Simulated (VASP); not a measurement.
# CoB2W2 (Immm) in VASP: single point with r2SCAN

Aim: the single point of CoB2W2 with r2SCAN.

Everything below comes from runs of VASP 6.6.1. Logs are shortened: lines on timing, memory, paths and dates and some standing lists are left out, and cuts for length are marked.

## Step 1: The cell of the first run

Symmetry: Immm, No. 71, orthorhombic system. Conventional cell: a = 3.168 Å, b = 4.540 Å, c = 7.065 Å, α = 90.00°, β = 90.00°, γ = 90.00°. Within 2.7 Å of Co (site symmetry mmm) lie 4 B at 2.07 Å and 8 W at 2.64 to 2.68 Å. B (site symmetry m2m) has 1 B at 1.88 Å and 2 Co at 2.07 Å and 6 W at 2.33 to 2.50 Å within 2.5 Å. W (site symmetry mm2) has 6 B at 2.33 to 2.50 Å and 4 Co at 2.64 to 2.68 Å and 7 W at 2.84 to 3.17 Å within 3.2 Å.

## Step 2: Single point, r2SCAN

Input file POSCAR:

```
CoB2W2
1.0
   -1.5838510972      2.2698207765      3.5323329162
    1.5838510972     -2.2698207765      3.5323329162
    1.5838510972      2.2698207765     -3.5323329162
Co B W
1 2 2
Direct
    0.0000000000      0.0000000000      0.0000000000
    0.7068897027      0.5000000000      0.2068897027
    0.2931102973      0.5000000000      0.7931102973
    0.2988145949      0.7988145949      0.5000000000
    0.7011854051      0.2011854051      0.5000000000
```

Input file INCAR.step1:

```
ALGO     = Normal         # electronic algorithm
EDIFF    = 1E-4           # SCF threshold, eV
ENCUT    = 520            # plane-wave cutoff, eV
GGA      = PE             # functional
ISMEAR   = 0              # smearing method
LASPH    = True           # aspherical terms in the spheres
LCHARG   = False          # write CHGCAR
LREAL    = False          # projectors in reciprocal space
LWAVE    = True           # write WAVECAR
NBANDS   = 30             # bands
NELM     = 80             # most SCF steps
PREC     = Accurate       # precision mode
SIGMA    = 0.1            # smearing width, eV
```

Input file INCAR.step2:

```
ALGO     = Normal         # electronic algorithm
EDIFF    = 1E-6           # SCF threshold, eV
ENCUT    = 520            # plane-wave cutoff, eV
ISIF     = 2              # what is computed and relaxed
ISMEAR   = 0              # smearing method
ISTART   = 1            
LASPH    = True           # aspherical terms in the spheres
LCHARG   = False          # write CHGCAR
LMIXTAU  = True         
LREAL    = False          # projectors in reciprocal space
LWAVE    = False          # write WAVECAR
METAGGA  = R2SCAN         # meta-GGA
NBANDS   = 30             # bands
NELM     = 80             # most SCF steps
PREC     = Accurate       # precision mode
SIGMA    = 0.1            # smearing width, eV
```

Input file KPOINTS:

```
k-points
0
Gamma
  14 14 14
```

Potentials or basis: VASP PAW PBE potentials, release 64 (Co, B, W_sv).

Run with:

```bash
cat potpaw_PBE.64/Co/POTCAR potpaw_PBE.64/B/POTCAR potpaw_PBE.64/W_sv/POTCAR > POTCAR
cp INCAR.step1 INCAR
mpirun -np 1 vasp_std > vasp.out
cp INCAR.step2 INCAR
mpirun -np 1 vasp_std > vasp.out
```

OUTCAR:

```text
EDIFF = 1E-6
   ENCUT = 520
   ISIF = 2
   ISMEAR = 0
   ISTART = 1
   LASPH = True
   LREAL = False
   METAGGA = R2SCAN
   NELM = 80
   PREC = Accurate

 ion  position               nearest neighbor table
   1  0.000  0.000  0.000-   3 2.07   2 2.07   3 2.07   2 2.07   4 2.64   4 2.64   5 2.64   5 2.64
                             5 2.68   4 2.68   5 2.68   4 2.68
   2  0.707  0.500  0.207-   3 1.88   1 2.07   1 2.07   4 2.33   5 2.33   5 2.33   4 2.33   4 2.50
                             5 2.50
   3  0.293  0.500  0.793-   2 1.88   1 2.07   1 2.07   5 2.33   5 2.33   4 2.33   4 2.33   5 2.50
                             4 2.50
   4  0.299  0.799  0.500-   2 2.33   3 2.33   2 2.33   3 2.33   2 2.50   3 2.50   1 2.64   1 2.64
                             1 2.68   1 2.68   5 2.84   5 2.85   5 2.85   5 2.85   5 2.85
   5  0.701  0.201  0.500-   3 2.33   3 2.33   2 2.33   2 2.33   3 2.50   2 2.50   1 2.64   1 2.64
                             1 2.68   1 2.68   4 2.84   4 2.85   4 2.85   4 2.85   4 2.85

  LATTYP: Found a body centered orthorhombic cell.
 ALAT       =     3.1677021944
 B/A-ratio  =     1.4331023797
 C/A-ratio  =     2.2302178042

  Lattice vectors:

 A1 = (  -1.5838510972,   2.2698207765,   3.5323329162)
 A2 = (   1.5838510972,  -2.2698207765,   3.5323329162)
 A3 = (   1.5838510972,   2.2698207765,  -3.5323329162)

Analysis of symmetry for initial positions (statically):
=====================================================================
 Subroutine PRICEL returns:
 Original cell was already a primitive cell.

 Routine SETGRP: Setting up the symmetry group for a
 body centered orthorhombic supercell.

 Subroutine GETGRP returns: Found  8 space group operations
 (whereof  8 operations were pure point group operations)
 out of a pool of  8 trial point group operations.

The static configuration has the point symmetry D_2h.

Analysis of symmetry for dynamics (positions and initial velocities):
=====================================================================
 Subroutine PRICEL returns:
 Original cell was already a primitive cell.

 Routine SETGRP: Setting up the symmetry group for a
 body centered orthorhombic supercell.

 Subroutine GETGRP returns: Found  8 space group operations
 (whereof  8 operations were pure point group operations)
 out of a pool of  8 trial point group operations.

The dynamic configuration has the point symmetry D_2h.

 Subroutine INISYM returns: Found  8 space group operations
 (whereof  8 operations are pure point group operations),
 and found     1 'primitive' translations
[... 91 lines left out ...]
 SYSTEM =  unknown system
   PREC   = accura    normal or accurate (medium, high low for compatibility)
   ISTART =      1    job   : 0-new  1-cont  2-samecut
   ICHARG =      0    charge: 1-file 2-atom 10-const
   ISPIN  =      1    spin polarized calculation?
   LNONCOLLINEAR =      F non collinear calculations
   LSORBIT =      F    spin-orbit coupling
   LASPH  =      T    aspherical Exc in radial PAW
   ENCUT  =  520.0 eV  38.22 Ry    6.18 a.u.   8.34  8.34  8.34*2*pi/ulx,y,z
   NELM   =     80;   NELMIN=  2; NELMDL=  0     # of ELM steps
   EDIFF  = 0.1E-05   stopping-criterion for ELM
   LREAL  =      F    real-space projection
[... 7 lines left out ...]
   TEBEG  =    0.0;   TEEND  =   0.0 temperature during run
   PSTRESS=    0.0 pullay stress
   NELECT =      43.0000    total number of electrons
   NUPDOWN=      -1.0000    fix difference up-down
   EMIN   =  10.00;   EMAX   =-10.00  energy-range for DOS
   EFERMI =   0.00;   METHOD = LEGACY
   ISMEAR =     0;   SIGMA  =   0.10  broadening in eV -4-tet -1-fermi 0-gaus
   EFERMI_NEDOS =   21; number of points for ismear=-14 and -15
   IALGO  =     38    algorithm
   IMIX   =      4    mixing-type and parameters
     AMIX     =   0.40;   BMIX     =  1.00
     AMIX_MAG =   1.60;   BMIX_MAG =  1.00
  volume/ion in A,a.u.               =      10.16        68.56
  Fermi-wavevector in a.u.,A,eV,Ry     =   1.548657  2.926537 32.631361  2.398337
  Thomas-Fermi vector in A             =   2.653576
   LORBIT       =      0    0 simple, 1 ext, 2 COOP (PROOUT), +10 PAW based schemes
   METAGGA = R2SCAN    functional components
   LHFCALC =     F    Hartree Fock is set to
   AEXX    =    0.0000 exact exchange contribution
   IVDW    =     0    specifies the selected vdW correction
   LEPSILON=     F    determine dielectric tensor
   LRPA    =     F    only Hartree local field effects (RPA)
 non-spin polarized calculation
 Gauss-broadening in eV      SIGMA  =   0.10
  energy-cutoff  :      520.00
  volume of cell :       50.80
 maximum number of plane-waves:      1398
 NGX is ok and might be reduce to    36
   NGX = 17   NGY = 17   NGZ = 17

 number of electron      42.9999997 magnetization

 Free energy of the ion-electron system (eV)
  ---------------------------------------------------
  ext. energy  EPLUGINS =         0.00000000
  ---------------------------------------------------
  free energy    TOTEN  =      -132.73101249 eV

  energy without entropy =     -132.71903635  energy(sigma->0) =     -132.72502442

 E-fermi :  11.6874     XC(G=0): -15.1471

 val. band max:       11.6861216818   @ k =   0.3571   0.1429   0.1429
 cond. band min:      11.6878847583   @ k =   0.2857  -0.2857   0.2143
 fundamental gap:      0.0017630765
 Fermi energy:        11.6873941945

 k-point     1 :       0.0000    0.0000    0.0000
  band No.  band energies     occupation
      1     -64.6287      2.00000
      2     -64.5257      2.00000
      3     -28.5269      2.00000
      4     -28.4070      2.00000
      5     -28.1792      2.00000
      6     -28.1045      2.00000
[... 781 lines left out ...]
     29      18.0926      0.00000
     30      19.4085      0.00000

 [... further k-points ...]
[... 5 lines left out ...]
  --------------------------------------------------------------------------------------
  -------------------------------------------------------------------------------------
  Total        0.2824334      0.3405423      0.2826686      0.0000000      0.0000000      0.0000000
  in kB        8.9083883     10.7412319      8.9158059      0.0000000      0.0000000      0.0000000
  external PRESSURE =       9.5218087 kB  Pullay stress =       0.0000000 kB

 VOLUME and BASIS-vectors are now :
 -----------------------------------------------------------------------------
  energy-cutoff  :      520.00
  volume of cell :       50.80
      direct lattice vectors                 reciprocal lattice vectors
    -1.583851097  2.269820777  3.532332916     0.000000000  0.220281709  0.141549512
     1.583851097 -2.269820777  3.532332916     0.315686242  0.000000000  0.141549512
     1.583851097  2.269820777 -3.532332916     0.315686242  0.220281709  0.000000000

 POSITION                                       TOTAL-FORCE (eV/Angst)
 -----------------------------------------------------------------------------------
      0.00000      0.00000      0.00000        -0.000000     -0.000000     -0.000000
      0.00000      0.93921      3.53233         0.000000     -0.008439     -0.000000
      1.58385      1.33062      0.00000        -0.000000      0.008439     -0.000000
      1.58385      0.00000      2.11103         0.000000     -0.000000      0.010332
      0.00000      2.26982      1.42131        -0.000000     -0.000000     -0.010332
 -----------------------------------------------------------------------------------
    total drift:                                0.000000      0.000000     -0.000000

  FREE ENERGIE OF THE ION-ELECTRON SYSTEM (eV)
  ---------------------------------------------------
  free  energy   TOTEN  =      -132.7310124886 eV

  energy  without entropy=     -132.7190363505  energy(sigma->0) =     -132.72502442
```

OUTCAR.step1:

```text
EDIFF = 1E-4
   ENCUT = 520
   GGA = PE
   ISMEAR = 0
[... 1032 lines left out ...]
      0.00000      0.93921      3.53233         0.000000     -0.069120      0.000000
      1.58385      1.33062      0.00000        -0.000000      0.069120      0.000000
      1.58385      0.00000      2.11103        -0.000000     -0.000000      0.007864
      0.00000      2.26982      1.42131         0.000000     -0.000000     -0.007864
 -----------------------------------------------------------------------------------
    total drift:                                0.000000      0.000000     -0.000000

  FREE ENERGIE OF THE ION-ELECTRON SYSTEM (eV)
  ---------------------------------------------------
  free  energy   TOTEN  =       -48.6471207599 eV

  energy  without entropy=      -48.6347407782  energy(sigma->0) =      -48.64093077
```

It took 88 min on 1 thread of Oxide Virtual Turin-like, shared host; peak memory 0.67 GiB.

What came out:

```
Free energy            : -132.7310 eV
Pressure               : 1.0 GPa
Largest force          : 0.010 eV/Å
Band gap on the k mesh : zero (an odd number of electrons rules out a gap without spin polarisation)
```

Forces in eV/Å, atoms in the order of the input:
```
Co   0.000  0.000  0.000
B    0.000 -0.008  0.000
B    0.000  0.008  0.000
W    0.000  0.000  0.010
W    0.000  0.000 -0.010
```

Caveat: the PAW data sets were made with another functional, which shifts forces and pressure a little; spin-orbit coupling is left out, which moves the levels of the heavy elements; the run has no spin polarisation.
